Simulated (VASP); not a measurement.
# InPt3 (Pm-3m) in VASP: a series of runs

InPt3 is run at these levels: r2SCAN; tasks: single point, relaxation of the atoms.

Everything below comes from runs of VASP 6.6.1. Logs are shortened: lines on timing, memory, paths and dates and some standing lists are left out, and cuts for length are marked.

## 1. The cell of the first run

The structure is cubic, space group Pm-3m (No. 221). The conventional cell has a = 3.934 Å, b = 3.934 Å, c = 3.934 Å, α = 90.00°, β = 90.00°, γ = 90.00°. In (site symmetry m-3m) has 12 Pt at 2.78 Å within 3.7 Å. Within 3.7 Å of Pt (site symmetry 4/mmm) lie 4 In at 2.78 Å and 8 Pt at 2.78 Å.

## 2. Single point, r2SCAN

POSCAR

```
InPt3
1.0
    3.9336120900      0.0000000000      0.0000000000
    0.0000000000      3.9336120900      0.0000000000
    0.0000000000      0.0000000000      3.9336120900
In Pt
1 3
Direct
    0.0000000000      0.0000000000      0.0000000000
    0.5000000000      0.5000000000      0.0000000000
    0.0000000000      0.5000000000      0.5000000000
    0.5000000000      0.0000000000      0.5000000000
```

INCAR.step1

```
ALGO = Normal
EDIFF = 1E-5
ENCUT = 550
GGA = PE
GGA_COMPAT = False
ISMEAR = -1
LASPH = True
LCHARG = False
LREAL = False
LWAVE = True
NBANDS = 42
NELM = 120
PREC = Accurate
SIGMA = 0.1
```

INCAR.step2

```
ALGO = Normal
EDIFF = 1E-6
ENCUT = 550
GGA_COMPAT = False
ISIF = 2
ISMEAR = -1
ISTART = 1
LASPH = True
LCHARG = True
LELF = True
LMIXTAU = True
LREAL = False
LVHAR = True
LWAVE = False
METAGGA = R2SCAN
NBANDS = 42
NELM = 120
PREC = Accurate
SIGMA = 0.1
```

KPOINTS

```
k-points
0
Gamma
  8 8 8
```

Potentials or basis: VASP PAW PBE potentials, release 64 (In_d, Pt_sv_GW).

Run with:

```console
$ cat potpaw_PBE.64/In_d/POTCAR potpaw_PBE.64/Pt_sv_GW/POTCAR > POTCAR
$ cp INCAR.step1 INCAR
$ mpirun -np 1 vasp_std > vasp.out
$ cp INCAR.step2 INCAR
$ mpirun -np 1 vasp_std > vasp.out
```

OUTCAR:

```text
EDIFF = 1E-6
   ENCUT = 550
   ISIF = 2
   ISMEAR = -1
   ISTART = 1
   LASPH = True
   LREAL = False
   METAGGA = R2SCAN
   NELM = 120
   PREC = Accurate

 ion  position               nearest neighbor table
   1  0.000  0.000  0.000-   2 2.78   3 2.78   4 2.78   3 2.78   4 2.78   2 2.78   3 2.78   3 2.78
                             2 2.78   4 2.78   4 2.78   2 2.78
   2  0.500  0.500  0.000-   1 2.78   3 2.78   4 2.78   3 2.78   4 2.78   1 2.78   4 2.78   4 2.78
                             1 2.78   3 2.78   3 2.78   1 2.78
   3  0.000  0.500  0.500-   1 2.78   2 2.78   4 2.78   1 2.78   2 2.78   1 2.78   4 2.78   1 2.78
                             2 2.78   4 2.78   2 2.78   4 2.78
   4  0.500  0.000  0.500-   1 2.78   2 2.78   3 2.78   1 2.78   2 2.78   2 2.78   3 2.78   2 2.78
                             1 2.78   3 2.78   1 2.78   3 2.78

  LATTYP: Found a simple cubic cell.
 ALAT       =     3.9336120900

  Lattice vectors:

 A1 = (   3.9336120900,   0.0000000000,   0.0000000000)
 A2 = (   0.0000000000,   3.9336120900,   0.0000000000)
 A3 = (   0.0000000000,   0.0000000000,   3.9336120900)

Analysis of symmetry for initial positions (statically):
=====================================================================
 Subroutine PRICEL returns:
 Original cell was already a primitive cell.

 Routine SETGRP: Setting up the symmetry group for a
 simple cubic supercell.

 Subroutine GETGRP returns: Found 48 space group operations
 (whereof 48 operations were pure point group operations)
 out of a pool of 48 trial point group operations.

The static configuration has the point symmetry O_h .

Analysis of symmetry for dynamics (positions and initial velocities):
=====================================================================
 Subroutine PRICEL returns:
 Original cell was already a primitive cell.

 Routine SETGRP: Setting up the symmetry group for a
 simple cubic supercell.

 Subroutine GETGRP returns: Found 48 space group operations
 (whereof 48 operations were pure point group operations)
 out of a pool of 48 trial point group operations.

The dynamic configuration has the point symmetry O_h .

 Subroutine INISYM returns: Found 48 space group operations
 (whereof 48 operations are pure point group operations),
 and found     1 'primitive' translations

----------------------------------------------------------------------------------------

                                     Primitive cell

  volume of cell :      60.8660

  direct lattice vectors                    reciprocal lattice vectors
     3.933612090  0.000000000  0.000000000     0.254219272  0.000000000  0.000000000
     0.000000000  3.933612090  0.000000000     0.000000000  0.254219272  0.000000000
     0.000000000  0.000000000  3.933612090     0.000000000  0.000000000  0.254219272

  length of vectors
     3.933612090  3.933612090  3.933612090     0.254219272  0.254219272  0.254219272

  position of ions in fractional coordinates (direct lattice)
     0.000000000  0.000000000  0.000000000
     0.500000000  0.500000000  0.000000000
     0.000000000  0.500000000  0.500000000
     0.500000000  0.000000000  0.500000000

  ion indices of the primitive-cell ions
   primitive index   ion index
                 1           1
                 2           2
                 3           3
                 4           4

----------------------------------------------------------------------------------------

 KPOINTS: k-points

Automatic generation of k-mesh.
 Grid dimensions read from file:
 generate k-points for:    8    8    8

 Generating k-lattice:

  Cartesian coordinates                     Fractional coordinates (reciprocal lattice)
     0.031777409  0.000000000  0.000000000     0.125000000  0.000000000  0.000000000
     0.000000000  0.031777409  0.000000000     0.000000000  0.125000000  0.000000000
     0.000000000  0.000000000  0.031777409     0.000000000  0.000000000  0.125000000

  Length of vectors
     0.031777409  0.031777409  0.031777409

  Shift w.r.t. Gamma in fractional coordinates (k-lattice)
     0.000000000  0.000000000  0.000000000

 Subroutine IBZKPT returns following result:
 ===========================================

 Found     35 irreducible k-points:

 Following reciprocal coordinates:
            Coordinates               Weight
  0.000000  0.000000  0.000000      1.000000
  0.125000  0.000000  0.000000      6.000000
  0.250000  0.000000  0.000000      6.000000
  0.375000  0.000000  0.000000      6.000000
  0.500000  0.000000  0.000000      3.000000
  0.125000  0.125000  0.000000     12.000000
[... 16 lines left out ...]
  0.375000  0.375000  0.125000     24.000000
  0.500000  0.375000  0.125000     24.000000
 [... further k-points ...]
   k-points           NKPTS =     35   k-points in BZ     NKDIM =     35   number of bands    NBANDS=     42
   number of dos      NEDOS =    301   number of ions     NIONS =      4
   total plane-waves  NPLWV =  27000
   dimension x,y,z NGX =    30 NGY =   30 NGZ =   30
   dimension x,y,z NGXF=    60 NGYF=   60 NGZF=   60
   ions per type =               1   3
   NGX,Y,Z   is equivalent  to a cutoff of  12.68, 12.68, 12.68 a.u.
   NGXF,Y,Z  is equivalent  to a cutoff of  25.36, 25.36, 25.36 a.u.
 SYSTEM =  unknown system
   PREC   = accura    normal or accurate (medium, high low for compatibility)
   ISTART =      1    job   : 0-new  1-cont  2-samecut
   ICHARG =      0    charge: 1-file 2-atom 10-const
   ISPIN  =      1    spin polarized calculation?
   LNONCOLLINEAR =      F non collinear calculations
   LSORBIT =      F    spin-orbit coupling
   LASPH  =      T    aspherical Exc in radial PAW
   ENCUT  =  550.0 eV  40.42 Ry    6.36 a.u.   7.52  7.52  7.52*2*pi/ulx,y,z
   NELM   =    120;   NELMIN=  2; NELMDL=  0     # of ELM steps
   EDIFF  = 0.1E-05   stopping-criterion for ELM
   LREAL  =      F    real-space projection
   EDIFFG = 0.1E-04   stopping-criterion for IOM
   NSW    =      0    number of steps for IOM
   IBRION =     -1    ionic relax: 0-MD 1-quasi-New 2-CG
   NFREE  =      0    steps in history (QN), initial steepest desc. (CG)
   ISIF   =      2    stress and relaxation
   ISYM   =      2    0-nonsym 1-usesym 2-fastsym
   POTIM  = 0.5000    time-step for ionic-motion
   TEBEG  =    0.0;   TEEND  =   0.0 temperature during run
   PSTRESS=    0.0 pullay stress
   NELECT =      67.0000    total number of electrons
   NUPDOWN=      -1.0000    fix difference up-down
   EMIN   =  10.00;   EMAX   =-10.00  energy-range for DOS
   EFERMI =   0.00;   METHOD = LEGACY
   ISMEAR =    -1;   SIGMA  =   0.10  broadening in eV -4-tet -1-fermi 0-gaus
   EFERMI_NEDOS =   21; number of points for ismear=-14 and -15
   IALGO  =     38    algorithm
   IMIX   =      4    mixing-type and parameters
     AMIX     =   0.40;   BMIX     =  1.00
     AMIX_MAG =   1.60;   BMIX_MAG =  1.00
  volume/ion in A,a.u.               =      15.22       102.69
  Fermi-wavevector in a.u.,A,eV,Ry     =   1.690343  3.194286 38.875386  2.857260
  Thomas-Fermi vector in A             =   2.772307
   LORBIT       =      0    0 simple, 1 ext, 2 COOP (PROOUT), +10 PAW based schemes
   METAGGA = R2SCAN    functional components
   LHFCALC =     F    Hartree Fock is set to
   AEXX    =    0.0000 exact exchange contribution
   IVDW    =     0    specifies the selected vdW correction
   LEPSILON=     F    determine dielectric tensor
   LRPA    =     F    only Hartree local field effects (RPA)
 non-spin polarized calculation
  energy-cutoff  :      550.00
  volume of cell :       60.87
 maximum number of plane-waves:      1806
   NGX = 15   NGY = 15   NGZ = 15

 number of electron      67.0000023 magnetization

 Free energy of the ion-electron system (eV)
  ---------------------------------------------------
  ext. energy  EPLUGINS =         0.00000000
  ---------------------------------------------------
  free energy    TOTEN  =      -178.36575771 eV

  energy without entropy =     -178.28294786  energy(sigma->0) =     -178.32435278

 E-fermi :  11.3837     XC(G=0): -14.9578

 val. band max:       11.3740449238   @ k =   0.3750   0.2500   0.2500
 cond. band min:      11.3953857222   @ k =   0.2500   0.2500   0.1250
 fundamental gap:      0.0213407984
 Fermi energy:        11.3836924816

 k-point     1 :       0.0000    0.0000    0.0000
  band No.  band energies     occupation
      1     -89.1136      2.00000
      2     -89.0766      2.00000
      3     -89.0766      2.00000
      4     -42.9142      2.00000
      5     -42.9142      2.00000
      6     -42.9142      2.00000
[... 34 lines left out ...]
     41      21.3222      0.00000
     42      21.3222      0.00000

 k-point     2 :       0.1250    0.0000    0.0000
  band No.  band energies     occupation
      1     -89.1118      2.00000
      2     -89.0784      2.00000
      3     -89.0772      2.00000
      4     -42.9076      2.00000
      5     -42.9076      2.00000
      6     -42.9028      2.00000
[... 34 lines left out ...]
     41      21.4052      0.00000
     42      21.9566      0.00000

 k-point     3 :       0.2500    0.0000    0.0000
  band No.  band energies     occupation
      1     -89.1087      2.00000
      2     -89.0815      2.00000
      3     -89.0770      2.00000
      4     -42.8884      2.00000
      5     -42.8884      2.00000
      6     -42.8680      2.00000
[... 34 lines left out ...]
     41      21.4785      0.00000
     42      21.5682      0.00000

 k-point     4 :       0.3750    0.0000    0.0000
  band No.  band energies     occupation
      1     -89.1038      2.00000
      2     -89.0858      2.00000
      3     -89.0765      2.00000
      4     -42.8650      2.00000
      5     -42.8650      2.00000
      6     -42.8154      2.00000
[... 844 lines left out ...]
     41      22.9343      0.00000
     42      23.0834      0.00000

 k-point    23 :       0.3750    0.3750    0.1250
  band No.  band energies     occupation
      1     -89.0959      2.00000
      2     -89.0867      2.00000
      3     -89.0836      2.00000
      4     -42.9134      2.00000
      5     -42.8547      2.00000
      6     -42.7900      2.00000
[... 34 lines left out ...]
     41      22.4917      0.00000
     42      23.9706      0.00000

 k-point    24 :       0.5000    0.3750    0.1250
  band No.  band energies     occupation
      1     -89.0929      2.00000
      2     -89.0884      2.00000
      3     -89.0840      2.00000
      4     -42.9100      2.00000
      5     -42.8695      2.00000
      6     -42.7898      2.00000
[... 34 lines left out ...]
     41      22.0445      0.00000
     42      23.6821      0.00000

 [... further k-points ...]

------------------------ aborting loop because EDIFF is reached ----------------------------------------

  FORCE on cell =-STRESS in cart. coord.  units (eV):
  Direction    XX          YY          ZZ          XY          YZ          ZX
  --------------------------------------------------------------------------------------
  -------------------------------------------------------------------------------------
  Total        5.6094293      5.6094293      5.6094293      0.0000000      0.0000000     -0.0000000
  in kB      147.6572134    147.6572134    147.6572134      0.0000000      0.0000000     -0.0000000
  external PRESSURE =     147.6572134 kB  Pullay stress =       0.0000000 kB

 VOLUME and BASIS-vectors are now :
 -----------------------------------------------------------------------------
  energy-cutoff  :      550.00
  volume of cell :       60.87
      direct lattice vectors                 reciprocal lattice vectors
     3.933612090  0.000000000  0.000000000     0.254219272  0.000000000  0.000000000
     0.000000000  3.933612090  0.000000000     0.000000000  0.254219272  0.000000000
     0.000000000  0.000000000  3.933612090     0.000000000  0.000000000  0.254219272

 POSITION                                       TOTAL-FORCE (eV/Angst)
 -----------------------------------------------------------------------------------
      0.00000      0.00000      0.00000         0.000000      0.000000      0.000000
      1.96681      1.96681      0.00000         0.000000      0.000000      0.000000
      0.00000      1.96681      1.96681         0.000000      0.000000      0.000000
      1.96681      0.00000      1.96681         0.000000      0.000000      0.000000
 -----------------------------------------------------------------------------------
    total drift:                                0.000000      0.000000     -0.000000

  FREE ENERGIE OF THE ION-ELECTRON SYSTEM (eV)
  ---------------------------------------------------
  free  energy   TOTEN  =      -178.3657577087 eV

  energy  without entropy=     -178.2829478597  energy(sigma->0) =     -178.32435278
```

It took 6.4 min on 1 thread of AMD EPYC 7R43 (Zen 3), shared host; peak memory 0.2 GiB.

What came out:

```
Free energy            : -178.3658 eV
Pressure               : 14.8 GPa
Band gap on the k mesh : zero (an odd number of electrons rules out a gap without spin polarisation)
```

Levels at points of the mesh, in eV from the Fermi level:
```csv
k point,band 31,band 32,band 33,band 34,band 35,band 36,band 37,band 38
"(0.00, 0.00, 0.00)",0.31,0.31,0.31,0.57,0.57,0.57,6.63,7.85
"(0.50, 0.00, 0.00)",-2.30,-2.20,-0.93,0.57,4.70,6.37,6.37,6.76
"(0.50, 0.50, 0.00)",-2.03,-1.88,-1.74,-0.57,1.68,1.68,7.94,9.92
"(0.50, 0.50, 0.50)",-1.78,-1.78,-0.33,0.06,0.06,0.06,3.82,4.79
```

Caveat: the cell stands under pressure; the PAW data sets were made with another functional, which shifts forces and pressure a little; spin-orbit coupling is left out, which moves the levels of the heavy elements.

## 3. Relaxation of the atoms, r2SCAN

This run uses another cell than the first one, of 15.54 Å³/atom.

POSCAR

```
InPt3
1.0
    3.9613144900      0.0000000000      0.0000000000
    0.0000000000      3.9613144900      0.0000000000
    0.0000000000      0.0000000000      3.9613144900
In Pt
1 3
Direct
    0.0000000000      0.0000000000      0.0000000000
    0.5000000000      0.5000000000      0.0000000000
    0.0000000000      0.5000000000      0.5000000000
    0.5000000000      0.0000000000      0.5000000000
```

INCAR.step1

```
PREC = Accurate
ENCUT = 520
ISMEAR = -1
SIGMA = 0.1
LREAL = F
LASPH = T
NELM = 60
GGA = PE
ALGO = Normal
EDIFF = 1E-4
LWAVE = T
LCHARG = F
```

INCAR.step2

```
PREC = Accurate
ENCUT = 520
EDIFF = 1E-6
ISMEAR = -1
SIGMA = 0.1
LREAL = F
LASPH = T
NELM = 60
ALGO = Normal
ISIF = 2
LWAVE = F
LCHARG = F
METAGGA = R2SCAN
LMIXTAU = T
IBRION = 2
NSW = 50
EDIFFG = -0.01
ISTART = 1
```

KPOINTS

```
Automatic mesh
0
Gamma
  8 8 8
```

Potentials or basis: VASP PAW PBE potentials, release 64 (In_d, Pt).

Run with:

```console
$ cat potpaw_PBE.64/In_d/POTCAR potpaw_PBE.64/Pt/POTCAR > POTCAR
$ cp INCAR.step1 INCAR
$ mpirun -np 1 vasp_std > vasp.out
$ cp INCAR.step2 INCAR
$ mpirun -np 1 vasp_std > vasp.out
```

It took 2.7 min on 1 thread of Oxide Virtual Turin-like, shared host; peak memory 0.17 GiB.

Results (log left out):

| Property | Result |
| --- | --- |
| Free energy | -178.7522 eV |
| Pressure after relaxing | 10.8 GPa |
| Band gap on the k mesh | zero (an odd number of electrons rules out a gap without spin polarisation) |

Final structure:
```
In Pt
1.0
     3.96131    0.00000    0.00000
     0.00000    3.96131    0.00000
     0.00000    0.00000    3.96131
In Pt
1 3
Direct
  0.00000 0.00000 0.00000
  0.50000 0.50000 0.00000
  0.00000 0.50000 0.50000
  0.50000 0.00000 0.50000
```

Levels at points of the mesh, in eV from the Fermi level:
```csv
k point,band 20,band 21,band 22,band 23,band 24,band 25
"(0.00, 0.00, 0.00)",0.33,0.33,0.55,0.55,0.55,6.40
"(0.50, 0.00, 0.00)",-2.13,-0.90,0.55,4.57,6.26,6.26
"(0.50, 0.50, 0.00)",-1.82,-1.67,-0.56,1.62,1.62,7.82
"(0.50, 0.50, 0.50)",-1.72,-0.29,0.06,0.06,0.06,3.67
```

Caveat: the relaxation stopped at its first step, so nothing moved; the PAW data sets were made with another functional, which shifts forces and pressure a little; spin-orbit coupling is left out, which moves the levels of the heavy elements.

## 4. Relaxation of the atoms, r2SCAN

POSCAR

```
InPt3
1.0
    3.9336120900      0.0000000000      0.0000000000
    0.0000000000      3.9336120900      0.0000000000
    0.0000000000      0.0000000000      3.9336120900
In Pt
1 3
Direct
    0.0000000000      0.0000000000      0.0000000000
    0.5000000000      0.5000000000      0.0000000000
    0.0000000000      0.5000000000      0.5000000000
    0.5000000000      0.0000000000      0.5000000000
```

INCAR.step1

```
PREC = Accurate ; ENCUT = 520
ISMEAR = -1 ; SIGMA = 0.1
LREAL = F ; LASPH = T
NELM = 60 ; GGA = PE
ALGO = Normal ; EDIFF = 1E-4
LWAVE = T ; LCHARG = F
```

INCAR.step2

```
PREC = Accurate ; ENCUT = 520
EDIFF = 1E-7 ; ISMEAR = -1
SIGMA = 0.1 ; LREAL = F
LASPH = T ; NELM = 60
ALGO = Normal ; ISIF = 2
LWAVE = F ; LCHARG = F
METAGGA = R2SCAN ; LMIXTAU = T
IBRION = 2 ; NSW = 50
EDIFFG = -0.01 ; ISTART = 1
```

KPOINTS

```
regular mesh
0
Gamma
  8 8 8
```

Run with:

```console
$ cat potpaw_PBE.64/In_d/POTCAR potpaw_PBE.64/Pt/POTCAR > POTCAR
$ cp INCAR.step1 INCAR
$ mpirun -np 1 vasp_std > vasp.out
$ cp INCAR.step2 INCAR
$ mpirun -np 1 vasp_std > vasp.out
```

Wall time 2.3 min (1 thread of Oxide Virtual Turin-like, shared host); peak memory 0.17 GiB.

It converged, with:

```
Free energy             : -178.6399 eV
Pressure after relaxing : 16.9 GPa
Band gap on the k mesh  : zero (an odd number of electrons rules out a gap without spin polarisation)
```

Final structure:
```
In Pt
1.0
     3.93361    0.00000    0.00000
     0.00000    3.93361    0.00000
     0.00000    0.00000    3.93361
In Pt
1 3
Direct
  0.00000 0.00000 0.00000
  0.50000 0.50000 0.00000
  0.00000 0.50000 0.50000
  0.50000 0.00000 0.50000
```

Levels at points of the mesh, in eV from the Fermi level:
| k point | band 18 | band 19 | band 20 | band 21 | band 22 | band 23 | band 24 | band 25 |
| --- | --- | --- | --- | --- | --- | --- | --- | --- |
| (0.00, 0.00, 0.00) | -0.04 | 0.28 | 0.28 | 0.28 | 0.58 | 0.58 | 0.58 | 6.63 |
| (0.50, 0.00, 0.00) | -2.30 | -2.30 | -2.20 | -0.93 | 0.58 | 4.69 | 6.36 | 6.36 |
| (0.50, 0.50, 0.00) | -2.72 | -2.04 | -1.88 | -1.73 | -0.57 | 1.67 | 1.67 | 7.94 |
| (0.50, 0.50, 0.50) | -2.19 | -1.77 | -1.77 | -0.37 | 0.06 | 0.06 | 0.06 | 3.82 |

Caveat: the relaxation stopped at its first step, so nothing moved; the PAW data sets were made with another functional, which shifts forces and pressure a little; spin-orbit coupling is left out, which moves the levels of the heavy elements.

## 5. The runs side by side

```tsv
task	potentials or basis	cell	cutoff (eV)	gap on the mesh (eV)	pressure (GPa)
single point	VASP PAW PBE potentials, release 64 (In_d, Pt_sv_GW)	a = 3.934 Å, 4 atoms	550	none	14.8
relaxation of the atoms	VASP PAW PBE potentials, release 64 (In_d, Pt)	atoms relaxed from a = 3.961 Å, 4 atoms	520	none	10.8
relaxation of the atoms	VASP PAW PBE potentials, release 64 (In_d, Pt)	atoms relaxed from a = 3.934 Å, 4 atoms	520	none	16.9
```

Alike in all rows: level r2SCAN; no spin polarisation; k mesh 8 × 8 × 8; smearing fermi-dirac 0.1 eV.

Caveats: the PAW data sets were made with another functional, which shifts forces and pressure a little; spin-orbit coupling is left out, which moves the levels of the heavy elements; the relaxation stopped at its first step, so nothing moved (at least some runs); the cell stands under pressure (at least some runs).

Absolute energies hang on the potentials; compare differences alone.
